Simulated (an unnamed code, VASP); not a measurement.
# HfS2 in two plane-wave programs

Wanted: the spread between two codes on one cell, functional and k mesh. The cell is taken from a series of runs on this material, whose earlier steps may have relaxed, scaled, displaced or heated it; both programs get it as it stands.

Main program and level: unnamed code; plane waves, with VASP 6.6.1 beside it; PBEsol with D3(BJ).

### Step 1. The starting structure

The structure is trigonal, space group P-3m1 (No. 164). Conventional cell: a = 3.451 Å, b = 3.451 Å, c = 5.302 Å, α = 90.00°, β = 90.00°, γ = 120.00°. Nearest to S lie 3 Hf at 2.48 Å. Nearest to Hf lie 6 S at 2.48 Å. Farther neighbours and most contacts between anions are not listed.

As a file:

```
S Hf
1.0
     3.45147    0.00000    0.00000
    -1.72574    2.98906    0.00000
     0.00000    0.00000    5.30241
S Hf
2 1
Direct
  0.66667 0.33333 0.72064
  0.33333 0.66667 0.27936
  0.00000 0.00000 0.00000
```

### Step 2. VASP: zone-centre phonons, PBEsol with D3(BJ)

Second derivatives magnify differences that forces hide, and they need a tight electronic threshold.

Lines of VASP's logs that name or quote its potential files are left out.

INCAR

```
SYSTEM = HfS2
PREC = Accurate
ENCUT = 500
EDIFF = 1E-08
NELM = 120
ISMEAR = 0
SIGMA = 0.02
LREAL = .FALSE.
ALGO = Normal
GGA = PS
IVDW = 12
NBANDS = 17
LASPH = .TRUE.
LORBIT = 11
LWAVE = .FALSE.
LCHARG = .FALSE.
ISIF = 2
IBRION = 6
NFREE = 2
POTIM = 0.015
NSW = 1
GGA_COMPAT = .FALSE.
KPAR = 2
```

POSCAR

```
HfS2
1.0
    3.4514710882      0.0000000000      0.0000000000
   -1.7257355441      2.9890616429      0.0000000000
    0.0000000000      0.0000000000      5.3024054575
S Hf
2 1
Direct
    0.6666666667      0.3333333333      0.7206373431
    0.3333333333      0.6666666667      0.2793626569
    0.0000000000      0.0000000000      0.0000000000
```

KPOINTS

```
Automatic mesh
0
Gamma
15 15 8
0 0 0
```

Potentials, in the order of the species: S and Hf_pv (PBE family, release 64).

Started as:

```console
$ mpirun -np 2 vasp_std
```

Numbers of over 12 decimals in the logs are rounded to 6 here.

The program printed:

```text
[banner, memory and clock lines left out]
running    2 mpi-ranks, on    1 nodes
 distrk:  each k-point on    1 cores,    2 groups
 distr:  one band on    1 cores,    1 groups

 POSCAR found type information on POSCAR S Hf
 POSCAR found :  2 types and       3 ions
|                                                                             |
|               ----> ADVICE to this user running VASP <----                  |
|                                                                             |
|     You enforced a specific xc type in the INCAR file but a different       |
|     [... a line on the potential file left out ...]
|     I HOPE YOU KNOW WHAT YOU ARE DOING!                                     |
|                                                                             |

 LDA part: xc-table for (Slater+PW92), standard interpolation
 POSCAR, INCAR and KPOINTS ok, starting setup
 FFT: planning ... GRIDC
 FFT: planning ... GRID_SOFT
 FFT: planning ... GRID
 WAVECAR not read
 entering main loop
       N       E                     dE             d eps       ncg     rms          rms(c)
DAV:   1     0.863245330235E+02    0.86325E+02   -0.11020E+04  6528   0.115E+03
DAV:   2    -0.205458641719E+02   -0.10687E+03   -0.10417E+03  8491   0.245E+02
DAV:   3    -0.250961973555E+02   -0.45503E+01   -0.45272E+01  8739   0.436E+01
DAV:   4    -0.251413046356E+02   -0.45107E-01   -0.45087E-01  8859   0.509E+00
DAV:   5    -0.251419960825E+02   -0.69145E-03   -0.69132E-03  9188   0.592E-01    0.596E+01
DAV:   6    -0.239189347297E+02    0.12231E+01   -0.33852E+00  7793   0.906E+00    0.413E+01
DAV:   7    -0.238661384090E+02    0.52796E-01   -0.15248E+00  8554   0.732E+00    0.347E+00
DAV:   8    -0.238077149153E+02    0.58423E-01   -0.24665E-01  7584   0.309E+00    0.203E+00
DAV:   9    -0.238033919536E+02    0.43230E-02   -0.35898E-02  8835   0.109E+00    0.503E-01
DAV:  10    -0.238035348285E+02   -0.14287E-03   -0.24438E-03  8018   0.291E-01    0.274E-01
DAV:  11    -0.238035697756E+02   -0.34947E-04   -0.40351E-04  8400   0.119E-01    0.238E-01
DAV:  12    -0.238035350075E+02    0.34768E-04   -0.12538E-04  7566   0.630E-02    0.465E-02
DAV:  13    -0.238035350131E+02   -0.55618E-08   -0.74055E-06  8902   0.172E-02    0.826E-03
DAV:  14    -0.238035349918E+02    0.21323E-07   -0.48028E-07  8698   0.430E-03    0.509E-03
DAV:  15    -0.238035349807E+02    0.11109E-07   -0.45233E-08  8385   0.132E-03    0.272E-03
DAV:  16    -0.238035349665E+02    0.14114E-07   -0.10805E-08  4206   0.657E-04    0.573E-04
DAV:  17    -0.238035349694E+02   -0.29017E-08   -0.10926E-09  3738   0.239E-04
   1 F= -.24930078E+02 E0= -.24930043E+02  d E =-.693372E-04
[... from here on, the cycles between the ionic steps are left out ...]
   2 F= -.24929426E+02 E0= -.24929392E+02  d E =-.695366E-04
   3 F= -.24929426E+02 E0= -.24929392E+02  d E =-.695357E-04
   4 F= -.24929500E+02 E0= -.24929464E+02  d E =-.708301E-04
   5 F= -.24927717E+02 E0= -.24927691E+02  d E =-.516990E-04
   6 F= -.24929462E+02 E0= -.24929426E+02  d E =-.719861E-04
   7 F= -.24929462E+02 E0= -.24929426E+02  d E =-.719874E-04
   8 F= -.24927877E+02 E0= -.24927841E+02  d E =-.715055E-04
 Finite differences progress:
  Degree of freedom:   4/  4
  Displacement:        1/  2
  Total:               7/  8
 bond charge predicted
       N       E                     dE             d eps       ncg     rms          rms(c)
DAV:   1    -0.237886951986E+02    0.12640E-01   -0.27102E+00  6536   0.128E+01    0.115E+00
DAV:   2    -0.238016324365E+02   -0.12937E-01   -0.14653E-01  8144   0.267E+00    0.463E-01
DAV:   3    -0.238014516310E+02    0.18081E-03   -0.17860E-03  8516   0.360E-01    0.260E-01
DAV:   4    -0.238013473199E+02    0.10431E-03   -0.37988E-04  9193   0.113E-01    0.125E-01
DAV:   5    -0.238013353949E+02    0.11925E-04   -0.55506E-05  8416   0.547E-02    0.536E-02
DAV:   6    -0.238013351317E+02    0.26326E-06   -0.66777E-06  8472   0.166E-02    0.278E-02
DAV:   7    -0.238013350418E+02    0.89880E-07   -0.37062E-06  7507   0.967E-03    0.109E-02
DAV:   8    -0.238013349450E+02    0.96734E-07   -0.42778E-07  7556   0.384E-03    0.425E-03
DAV:   9    -0.238013349506E+02   -0.55718E-08   -0.35394E-08  7975   0.108E-03
   9 F= -.24927877E+02 E0= -.24927841E+02  d E =-.715050E-04
 Finite differences progress:
  Degree of freedom:   4/  4
  Displacement:        2/  2
  Total:               8/  8
```

From OUTCAR (step 2):

```text
ion  position               nearest neighbor table
   1  0.667  0.333  0.721-   3 2.48   3 2.48   3 2.48
   2  0.333  0.667  0.279-   3 2.48   3 2.48   3 2.48
   3  0.000  0.000  0.000-   1 2.48   2 2.48   1 2.48   2 2.48   1 2.48   2 2.48

  LATTYP: Found a hexagonal cell.
 ALAT       =     3.4514710882
 C/A-ratio  =     1.5362740472

 Subroutine GETGRP returns: Found 12 space group operations
 (whereof 12 operations were pure point group operations)

The static configuration has the point symmetry D_3d.

 Found    192 irreducible k-points:

   k-points           NKPTS =    192   k-points in BZ     NKDIM =    192   number of bands    NBANDS=     17

   dimension x,y,z NGX =    28 NGY =   28 NGZ =   40
   dimension x,y,z NGXF=    56 NGYF=   56 NGZF=   80

   ENCUT  =  500.0 eV  36.75 Ry    6.06 a.u.   6.29  6.29  9.67*2*pi/ulx,y,z

   NELECT =      22.0000    total number of electrons

 k-points in reciprocal lattice and weights: Automatic mesh
   0.00000000  0.00000000  0.00000000       0.001
   0.06666667 -0.00000000  0.00000000       0.003
   0.13333333 -0.00000000  0.00000000       0.003
   0.20000000  0.00000000  0.00000000       0.003
   0.26666667 -0.00000000  0.00000000       0.003
   0.33333333  0.00000000  0.00000000       0.003
   0.40000000  0.00000000  0.00000000       0.003
   0.46666667  0.00000000  0.00000000       0.003
   0.06666667  0.06666667  0.00000000       0.003
[...]
0.33333333  0.26666667  0.50000000       0.007
   0.33333333  0.33333333  0.50000000       0.001

 Edisp (eV)   -1.12654

 average (electrostatic) potential at core
       1 -85.4995       2 -85.4301       3 -36.3644

 E-fermi :   5.8870

 k-point     1 :       0.0000    0.0000    0.0000
  band No.  band energies     occupation
    ...
      6      -0.7257      2.00000
      7       2.4551      2.00000
      8       2.4551      2.00000
      9       5.4827      2.00000
     10       5.4827      2.00000
     11       5.9950      0.00000
     12       7.3711      0.00000
     13       7.3711      0.00000
     14       7.5907      0.00000
     15      10.2781      0.00000
    ...

 k-point     2 :       0.0667   -0.0000    0.0000
  band No.  band energies     occupation
    ...
      7       2.3873      2.00000
      8       2.4857      2.00000
      9       5.0327      2.00000
     10       5.2923      2.00000
     11       5.8891      0.88381
     12       7.3503      0.00000
     13       7.5617      0.00000
     14       7.7018      0.00000
     15      10.1796      0.00000
     16      10.3178      0.00000
    ...

 k-point     3 :       0.1333   -0.0000    0.0000
  band No.  band energies     occupation
    ...
      7       2.2216      2.00000
      8       2.5678      2.00000
      9       4.0737      2.00000
     10       4.8913      2.00000
     11       5.5626      2.00000
     12       7.1345      0.00000
     13       7.9505      0.00000
     14       8.0123      0.00000
     15      10.4184      0.00000
     16      10.4823      0.00000
    ...

 Edisp (eV)   -1.12654

  Total       2.17788     2.17788     2.16577     0.00000     0.00000    -0.00000
  in kB      63.78692    63.78692    63.43234     0.00000     0.00000    -0.00000
  external pressure =       63.67 kB  Pullay stress =        0.00 kB

  energy-cutoff  :      500.00
  volume of cell :       54.70
      direct lattice vectors                 reciprocal lattice vectors
     3.451471088  0.000000000  0.000000000     0.289731530  0.167276577  0.000000000
    -1.725735544  2.989061643  0.000000000     0.000000000  0.334553154  0.000000000
     0.000000000  0.000000000  5.302405457     0.000000000  0.000000000  0.188593650

 POSITION                                       TOTAL-FORCE (eV/Angst)
 -----------------------------------------------------------------------------------
      1.72574      0.99635      3.82111         0.000000     -0.000000     -0.088063
     -0.00000      1.99271      1.48129        -0.000000      0.000000     -0.205429
      0.00000      0.00000     -0.01500        -0.000000      0.000000      0.293493
 -----------------------------------------------------------------------------------
    total drift:                                0.000000     -0.000000      0.000002

  FREE ENERGIE OF THE ION-ELECTRON SYSTEM (eV)
  ---------------------------------------------------
  free  energy   TOTEN  =       -24.9278771542 eV

  energy  without entropy=      -24.9278056492  energy(sigma->0) =      -24.92784140

 Eigenvectors and eigenvalues of the dynamical matrix
 ----------------------------------------------------

   1 f  =   11.163242 THz    70.140721 2PiTHz  372.365685 cm-1    46.167440 meV
             X         Y         Z           dx          dy          dz
      1.725736  0.996354  3.821111     0.000000   -0.000000    0.707107
     -0.000000  1.992708  1.481294    -0.000000    0.000000   -0.707107
      0.000000  0.000000  0.000000    -0.000000   -0.000000    0.000000

   2 f  =   10.065289 THz    63.242076 2PiTHz  335.741903 cm-1    41.626672 meV
             X         Y         Z           dx          dy          dz
      1.725736  0.996354  3.821111    -0.000000    0.000000    0.606458
     -0.000000  1.992708  1.481294    -0.000000    0.000000    0.606458
      0.000000  0.000000  0.000000    -0.000000   -0.000000   -0.514216

   3 f  =    8.210561 THz    51.588478 2PiTHz  273.874843 cm-1    33.956138 meV
             X         Y         Z           dx          dy          dz
      1.725736  0.996354  3.821111    -0.000000    0.707107    0.000000
     -0.000000  1.992708  1.481294    -0.000000   -0.707107   -0.000000
      0.000000  0.000000  0.000000     0.000000    0.000000    0.000000

   4 f  =    8.210561 THz    51.588478 2PiTHz  273.874843 cm-1    33.956138 meV
             X         Y         Z           dx          dy          dz
      1.725736  0.996354  3.821111     0.707107    0.000000   -0.000000
     -0.000000  1.992708  1.481294    -0.707107   -0.000000    0.000000
      0.000000  0.000000  0.000000    -0.000000    0.000000    0.000000

   5 f  =    5.327604 THz    33.474322 2PiTHz  177.709732 cm-1    22.033189 meV
             X         Y         Z           dx          dy          dz
      1.725736  0.996354  3.821111     0.000000    0.606463    0.000000
     -0.000000  1.992708  1.481294     0.000000    0.606463    0.000000
      0.000000  0.000000  0.000000     0.000000   -0.514204    0.000000

   6 f  =    5.327604 THz    33.474322 2PiTHz  177.709732 cm-1    22.033189 meV
             X         Y         Z           dx          dy          dz
      1.725736  0.996354  3.821111     0.606463    0.000000   -0.000000
     -0.000000  1.992708  1.481294     0.606463   -0.000000    0.000000
      0.000000  0.000000  0.000000    -0.514204   -0.000000    0.000000

   7 f/i=    0.000462 THz     0.002905 2PiTHz    0.015421 cm-1     0.001912 meV
             X         Y         Z           dx          dy          dz
      1.725736  0.996354  3.821111    -0.031690   -0.362213    0.000000
     -0.000000  1.992708  1.481294    -0.031690   -0.362213    0.000000
      0.000000  0.000000  0.000000    -0.074753   -0.854404    0.000000

   8 f/i=    0.000462 THz     0.002905 2PiTHz    0.015421 cm-1     0.001912 meV
             X         Y         Z           dx          dy          dz
      1.725736  0.996354  3.821111     0.362213   -0.031690    0.000000
     -0.000000  1.992708  1.481294     0.362213   -0.031690    0.000000
      0.000000  0.000000  0.000000     0.854404   -0.074753    0.000000

   9 f/i=    0.001021 THz     0.006412 2PiTHz    0.034043 cm-1     0.004221 meV
             X         Y         Z           dx          dy          dz
      1.725736  0.996354  3.821111    -0.000000    0.000000    0.363606
     -0.000000  1.992708  1.481294    -0.000000    0.000000    0.363606
      0.000000  0.000000  0.000000    -0.000000    0.000000    0.857661

 ELASTIC MODULI CONTR FROM IONIC RELAXATION (kBar)
 Direction    XX          YY          ZZ          XY          YZ          ZX
 --------------------------------------------------------------------------------
 XX        -667.0414   -357.9735   -677.8081     -0.0000    364.3576      0.0000
 YY        -357.9735   -667.0414   -677.8081     -0.0000   -364.3576      0.0000
 ZZ        -677.8081   -677.8081   -896.4238     -0.0000      0.0000      0.0000
 XY          -0.0000     -0.0000     -0.0000   -154.5339      0.0000    364.3575
 YZ         364.3576   -364.3576      0.0000      0.0000   -859.0764     -0.0000
 ZX           0.0000      0.0000      0.0000    364.3575     -0.0000   -859.0758
 --------------------------------------------------------------------------------

 total charge
# of ion       s       p       d       tot
------------------------------------------
    1        1.344   2.420   0.000   3.764
    2        1.344   2.420   0.000   3.764
    3        0.328   6.619   1.620   8.567
--------------------------------------------------
tot          3.016  11.458   1.620  16.094

[... 3 further parts left out ...]
```

Levels, forces or a CONTCAR printed for this step are those of its last displaced cell, not of the structure at rest.

[end of part 1 of 2]

[Lines on the potential files, build, host, timing and source positions are cut from VASP's logs without a mark.]

[Logs are printed without paths, hosts, clocks, repeated set-up lines and the standing remarks that a program may print on its own settings, such as how far it seeks lower states.]

[Hosts, paths, dates, database ids (printed as entryN), source tags and the programs' standing remarks are cut or masked in the printed files.]

[VASP runs that did not converge can be left out without a line of their own.]
